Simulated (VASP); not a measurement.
# Mg2Rh (I4/mmm) in VASP: further runs

The runs below take Mg2Rh through single point, with PBEsol.

Program: VASP 6.6.1. These are calculated values, not measurements. Logs are shortened: lines on timing, memory, paths and dates and some standing lists are left out, and cuts for length are marked.

### Step 1. The cell of the first run

Symmetry: I4/mmm, No. 139, tetragonal system. Conventional cell: a = 3.191 Å, b = 3.191 Å, c = 9.740 Å, α = 90.00°, β = 90.00°, γ = 90.00°. Within 3.5 Å of Mg (site symmetry 4mm) lie 5 Rh at 2.67 to 3.45 Å and 9 Mg at 2.84 to 3.19 Å. Rh (site symmetry 4/mmm) has 10 Mg at 2.67 to 3.45 Å and 4 Rh at 3.19 Å within 3.5 Å.

### Step 2. Single point, PBEsol (uniaxial strain along c: -3.0 %, then relaxed in part)

INCAR

```
ALGO = Fast
EDIFF = 1E-6
ENCUT = 520
GGA = PS
ISIF = 2
ISMEAR = 0
LASPH = True
LCHARG = False
LREAL = False
LWAVE = False
NBANDS = 28
NELM = 100
PREC = Accurate
SIGMA = 0.1
```

KPOINTS

```
k-points
0
Gamma
  12 12 4
```

POSCAR

```
Mg2Rh
1.0
    3.1910704581      0.0000000000      0.0000000000
    0.0000000000      3.1910704581      0.0000000000
    0.0000000000      0.0000000000      9.7395026425
Mg Rh
4 2
Direct
    0.5000000000      0.5000000000      0.1457614671
    0.0000000000      0.0000000000      0.3542385329
    0.0000000000      0.0000000000      0.6457614671
    0.5000000000      0.5000000000      0.8542385329
    0.0000000000      0.0000000000      0.0000000000
    0.5000000000      0.5000000000      0.5000000000
```

Potentials or basis: VASP PAW PBE potentials, release 64 (Mg, Rh_pv).

Command:

```console
> cat potpaw_PBE.64/Mg/POTCAR potpaw_PBE.64/Rh_pv/POTCAR > POTCAR
> mpirun -np 1 vasp_std > vasp.out
```

OUTCAR:

```text
EDIFF = 1E-6
   ENCUT = 520
   GGA = PS
   ISIF = 2
   ISMEAR = 0
   LASPH = True
   LREAL = False
   NELM = 100
   PREC = Accurate

 ion  position               nearest neighbor table
   1  0.500  0.500  0.146-   5 2.67   5 2.67   5 2.67   5 2.67   4 2.84   2 3.04   2 3.04   2 3.04
                             2 3.04   6 3.45
   2  0.000  0.000  0.354-   6 2.67   6 2.67   6 2.67   6 2.67   3 2.84   1 3.04   1 3.04   1 3.04
                             1 3.04   5 3.45
   3  0.000  0.000  0.646-   6 2.67   6 2.67   6 2.67   6 2.67   2 2.84   4 3.04   4 3.04   4 3.04
                             4 3.04   5 3.45
   4  0.500  0.500  0.854-   5 2.67   5 2.67   5 2.67   5 2.67   1 2.84   3 3.04   3 3.04   3 3.04
                             3 3.04   6 3.45
   5  0.000  0.000  0.000-   1 2.67   4 2.67   1 2.67   4 2.67   1 2.67   4 2.67   1 2.67   4 2.67
                             3 3.45   2 3.45
   6  0.500  0.500  0.500-   2 2.67   3 2.67   2 2.67   3 2.67   2 2.67   3 2.67   2 2.67   3 2.67
                             1 3.45   4 3.45

  LATTYP: Found a simple tetragonal cell.
 ALAT       =     3.1910704581
 C/A-ratio  =     3.0521114373

  Lattice vectors:

 A1 = (   3.1910704581,   0.0000000000,   0.0000000000)
 A2 = (   0.0000000000,   3.1910704581,   0.0000000000)
 A3 = (   0.0000000000,   0.0000000000,   9.7395026425)

Analysis of symmetry for initial positions (statically):
=====================================================================
 Subroutine PRICEL returns following result:

  LATTYP: Found a body centered tetragonal cell.
 ALAT       =     3.1910704581
 C/A-ratio  =     3.0521114373

  Lattice vectors:

 A1 = (  -1.5955352290,   1.5955352291,   4.8697513212)
 A2 = (   1.5955352291,  -1.5955352291,   4.8697513212)
 A3 = (   1.5955352290,   1.5955352290,  -4.8697513212)

   2 primitive cells build up your supercell.

 Routine SETGRP: Setting up the symmetry group for a
 simple tetragonal supercell.

 Subroutine GETGRP returns: Found 16 space group operations
 (whereof 16 operations were pure point group operations)
 out of a pool of 16 trial point group operations.

The static configuration has the point symmetry D_4h.

Analysis of symmetry for dynamics (positions and initial velocities):
=====================================================================
 Subroutine PRICEL returns following result:

  LATTYP: Found a body centered tetragonal cell.
 ALAT       =     3.1910704581
 C/A-ratio  =     3.0521114373

  Lattice vectors:

 A1 = (  -1.5955352290,   1.5955352291,   4.8697513212)
 A2 = (   1.5955352291,  -1.5955352291,   4.8697513212)
 A3 = (   1.5955352290,   1.5955352290,  -4.8697513212)

   2 primitive cells build up your supercell.

 Routine SETGRP: Setting up the symmetry group for a
 simple tetragonal supercell.

 Subroutine GETGRP returns: Found 16 space group operations
 (whereof 16 operations were pure point group operations)
 out of a pool of 16 trial point group operations.

The dynamic configuration has the point symmetry D_4h.

 Subroutine INISYM returns: Found 16 space group operations
 (whereof 16 operations are pure point group operations),
 and found     2 'primitive' translations

----------------------------------------------------------------------------------------

                                     Primitive cell

  volume of cell :      49.5883

  direct lattice vectors                    reciprocal lattice vectors
    -1.595535229  1.595535229  4.869751321     0.000000000  0.313374466  0.102674647
     1.595535229 -1.595535229  4.869751321     0.313374466  0.000000000  0.102674647
     1.595535229  1.595535229 -4.869751321     0.313374466  0.313374466 -0.000000000

  length of vectors
     5.367116848  5.367116848  5.367116848     0.329766037  0.329766037  0.443178420

  position of ions in fractional coordinates (direct lattice)
     0.645761467  0.645761467  0.000000000
     0.354238533  0.354238533  0.000000000
     0.000000000  0.000000000  0.000000000

  ion indices of the primitive-cell ions
   primitive index   ion index
                 1           1
                 2           4
                 3           6

----------------------------------------------------------------------------------------

 KPOINTS: k-points

Automatic generation of k-mesh.
 Grid dimensions read from file:
 generate k-points for:   12   12    4

 Generating k-lattice:

  Cartesian coordinates                     Fractional coordinates (reciprocal lattice)
     0.026114539  0.000000000  0.000000000     0.083333333  0.000000000  0.000000000
     0.000000000  0.026114539  0.000000000     0.000000000  0.083333333  0.000000000
     0.000000000  0.000000000  0.025668662     0.000000000  0.000000000  0.250000000

  Length of vectors
     0.026114539  0.026114539  0.025668662

  Shift w.r.t. Gamma in fractional coordinates (k-lattice)
     0.000000000  0.000000000  0.000000000

 Subroutine IBZKPT returns following result:
 ===========================================

 Found     84 irreducible k-points:

 Following reciprocal coordinates:
            Coordinates               Weight
  0.000000  0.000000  0.000000      1.000000
  0.083333  0.000000  0.000000      4.000000
  0.166667  0.000000  0.000000      4.000000
  0.250000  0.000000  0.000000      4.000000
  0.333333  0.000000  0.000000      4.000000
  0.416667  0.000000  0.000000      4.000000
[... 16 lines left out ...]
  0.333333  0.333333  0.000000      4.000000
  0.416667  0.333333  0.000000      8.000000
 [... further k-points ...]
   k-points           NKPTS =     84   k-points in BZ     NKDIM =     84   number of bands    NBANDS=     28
   number of dos      NEDOS =    301   number of ions     NIONS =      6
   total plane-waves  NPLWV =  41472
   dimension x,y,z NGX =    24 NGY =   24 NGZ =   72
   dimension x,y,z NGXF=    48 NGYF=   48 NGZF=  144
   ions per type =               4   2
   NGX,Y,Z   is equivalent  to a cutoff of  12.50, 12.50, 12.29 a.u.
   NGXF,Y,Z  is equivalent  to a cutoff of  25.01, 25.01, 24.58 a.u.
 SYSTEM =  unknown system
   PREC   = accura    normal or accurate (medium, high low for compatibility)
   ISTART =      0    job   : 0-new  1-cont  2-samecut
   ICHARG =      2    charge: 1-file 2-atom 10-const
   ISPIN  =      1    spin polarized calculation?
   LNONCOLLINEAR =      F non collinear calculations
   LSORBIT =      F    spin-orbit coupling
   LASPH  =      T    aspherical Exc in radial PAW
   ENCUT  =  520.0 eV  38.22 Ry    6.18 a.u.   5.93  5.93 18.11*2*pi/ulx,y,z
   NELM   =    100;   NELMIN=  2; NELMDL= -5     # of ELM steps
   EDIFF  = 0.1E-05   stopping-criterion for ELM
   LREAL  =      F    real-space projection
[... 7 lines left out ...]
   TEBEG  =    0.0;   TEEND  =   0.0 temperature during run
   PSTRESS=    0.0 pullay stress
   NELECT =      38.0000    total number of electrons
   NUPDOWN=      -1.0000    fix difference up-down
   EMIN   =  10.00;   EMAX   =-10.00  energy-range for DOS
   EFERMI =   0.00;   METHOD = LEGACY
   ISMEAR =     0;   SIGMA  =   0.10  broadening in eV -4-tet -1-fermi 0-gaus
   EFERMI_NEDOS =   21; number of points for ismear=-14 and -15
   IALGO  =     68    algorithm
   IMIX   =      4    mixing-type and parameters
     AMIX     =   0.40;   BMIX     =  1.00
     AMIX_MAG =   1.60;   BMIX_MAG =  1.00
  volume/ion in A,a.u.               =      16.53       111.55
  Fermi-wavevector in a.u.,A,eV,Ry     =   1.189048  2.246976 19.236406  1.413836
  Thomas-Fermi vector in A             =   2.325164
   LORBIT       =      0    0 simple, 1 ext, 2 COOP (PROOUT), +10 PAW based schemes
   GGA     = PS    functional components
   LHFCALC =     F    Hartree Fock is set to
   AEXX    =    0.0000 exact exchange contribution
   IVDW    =     0    specifies the selected vdW correction
   LEPSILON=     F    determine dielectric tensor
   LRPA    =     F    only Hartree local field effects (RPA)
 non-spin polarized calculation
 RMM-DIIS sequential band-by-band and
 Gauss-broadening in eV      SIGMA  =   0.10
  energy-cutoff  :      520.00
  volume of cell :       99.18
 maximum number of plane-waves:      2704
 NGX is ok and might be reduce to    24
   NGX = 11   NGY = 11   NGZ = 37

 number of electron      37.9999997 magnetization

 Free energy of the ion-electron system (eV)
  ---------------------------------------------------
  ext. energy  EPLUGINS =         0.00000000
  ---------------------------------------------------
  free energy    TOTEN  =       -25.38666681 eV

  energy without entropy =      -25.37746951  energy(sigma->0) =      -25.38206816

 E-fermi :   5.4103     XC(G=0): -10.6801

 val. band max:        5.3711013689   @ k =   0.5000   0.0833   0.5000
 cond. band min:       5.4428865824   @ k =   0.4167   0.0833   0.0000
 fundamental gap:      0.0717852135
 Fermi energy:         5.4103432943

 k-point     1 :       0.0000    0.0000    0.0000
  band No.  band energies     occupation
      1     -40.1194      2.00000
      2     -40.1194      2.00000
      3     -40.1194      2.00000
      4     -40.1194      2.00000
      5     -40.0911      2.00000
      6     -40.0910      2.00000
[... 20 lines left out ...]
     27      13.7763      0.00000
     28      13.7766      0.00000

 k-point     2 :       0.0833    0.0000    0.0000
  band No.  band energies     occupation
      1     -40.1238      2.00000
      2     -40.1238      2.00000
      3     -40.1190      2.00000
      4     -40.1190      2.00000
      5     -40.0907      2.00000
      6     -40.0906      2.00000
[... 20 lines left out ...]
     27      13.7785      0.00000
     28      13.9705      0.00000

 k-point     3 :       0.1667    0.0000    0.0000
  band No.  band energies     occupation
      1     -40.1359      2.00000
      2     -40.1359      2.00000
      3     -40.1181      2.00000
      4     -40.1181      2.00000
      5     -40.0895      2.00000
      6     -40.0894      2.00000
[... 20 lines left out ...]
     27      13.3184      0.00000
     28      14.5140      0.00000

 k-point     4 :       0.2500    0.0000    0.0000
  band No.  band energies     occupation
      1     -40.1523      2.00000
      2     -40.1523      2.00000
      3     -40.1168      2.00000
      4     -40.1168      2.00000
      5     -40.0880      2.00000
      6     -40.0879      2.00000
[... 20 lines left out ...]
     27      13.3486      0.00000
     28      15.2177      0.00000

 k-point     5 :       0.3333    0.0000    0.0000
  band No.  band energies     occupation
      1     -40.1687      2.00000
      2     -40.1687      2.00000
      3     -40.1155      2.00000
      4     -40.1155      2.00000
      5     -40.0864      2.00000
      6     -40.0864      2.00000
[... 20 lines left out ...]
     27      14.0674      0.00000
     28      15.0273      0.00000

 k-point     6 :       0.4167    0.0000    0.0000
  band No.  band energies     occupation
      1     -40.1807      2.00000
      2     -40.1807      2.00000
      3     -40.1145      2.00000
      4     -40.1145      2.00000
      5     -40.0853      2.00000
      6     -40.0852      2.00000
[... 463 lines left out ...]
      5     -40.0825      2.00000
      6     -40.0825      2.00000
[... 20 lines left out ...]
     27      11.7669      0.00000
     28      12.0454      0.00000

 k-point    22 :       0.5000    0.2500    0.0000
  band No.  band energies     occupation
      1     -40.1819      2.00000
      2     -40.1819      2.00000
      3     -40.1465      2.00000
      4     -40.1465      2.00000
      5     -40.0821      2.00000
      6     -40.0821      2.00000
[... 20 lines left out ...]
     27      11.2471      0.00000
     28      11.2471      0.00000

 k-point    23 :       0.3333    0.3333    0.0000
  band No.  band energies     occupation
      1     -40.1644      2.00000
      2     -40.1644      2.00000
      3     -40.1638      2.00000
      4     -40.1638      2.00000
      5     -40.0822      2.00000
      6     -40.0821      2.00000
[... 20 lines left out ...]
     27      11.1764      0.00000
     28      12.1618      0.00000

 k-point    24 :       0.4167    0.3333    0.0000
  band No.  band energies     occupation
      1     -40.1759      2.00000
      2     -40.1759      2.00000
      3     -40.1630      2.00000
      4     -40.1630      2.00000
      5     -40.0811      2.00000
      6     -40.0811      2.00000
[... 20 lines left out ...]
     27      11.1388      0.00000
     28      11.4239      0.00000

 [... further k-points ...]
[... 5 lines left out ...]
  --------------------------------------------------------------------------------------
  -------------------------------------------------------------------------------------
  Total        0.0478205      0.0478205      0.7787433      0.0000000      0.0000000     -0.0000000
  in kB        0.7725301      0.7725301     12.5804263      0.0000000      0.0000000     -0.0000000
  external PRESSURE =       4.7084955 kB  Pullay stress =       0.0000000 kB

 VOLUME and BASIS-vectors are now :
 -----------------------------------------------------------------------------
  energy-cutoff  :      520.00
  volume of cell :       99.18
      direct lattice vectors                 reciprocal lattice vectors
     3.191070458  0.000000000  0.000000000     0.313374466  0.000000000  0.000000000
     0.000000000  3.191070458  0.000000000     0.000000000  0.313374466  0.000000000
     0.000000000  0.000000000  9.739502642     0.000000000  0.000000000  0.102674647

 POSITION                                       TOTAL-FORCE (eV/Angst)
 -----------------------------------------------------------------------------------
      1.59554      1.59554      1.41964        -0.000000     -0.000000      0.000157
      0.00000      0.00000      3.45011         0.000000      0.000000     -0.000157
      0.00000      0.00000      6.28940        -0.000000     -0.000000      0.000157
      1.59554      1.59554      8.31986         0.000000     -0.000000     -0.000157
      0.00000      0.00000      0.00000         0.000000      0.000000      0.000000
      1.59554      1.59554      4.86975         0.000000      0.000000      0.000000
 -----------------------------------------------------------------------------------
    total drift:                                0.000000      0.000000      0.000000

  FREE ENERGIE OF THE ION-ELECTRON SYSTEM (eV)
  ---------------------------------------------------
  free  energy   TOTEN  =       -25.3866668107 eV

  energy  without entropy=      -25.3774695125  energy(sigma->0) =      -25.38206816
```

Run time: 2.3 min. Hardware: 1 thread of Oxide Virtual Turin-like, shared host; peak memory 0.3 GiB.

Results:

| Item | Value |
| --- | --- |
| Free energy | -25.3867 eV |
| Pressure | 0.5 GPa |
| Band gap on the k mesh | zero (bands 19 and 20 overlap by 2.36 eV) |

Caveat: the cell differs from its parent crystal (uniaxial strain along c: -3.0 %, then relaxed in part); the PAW data sets were made with another functional, which shifts forces and pressure a little.

[end of part 1 of 2]

The gap in the log of VASP goes by the Fermi energy; the results here count the filled bands.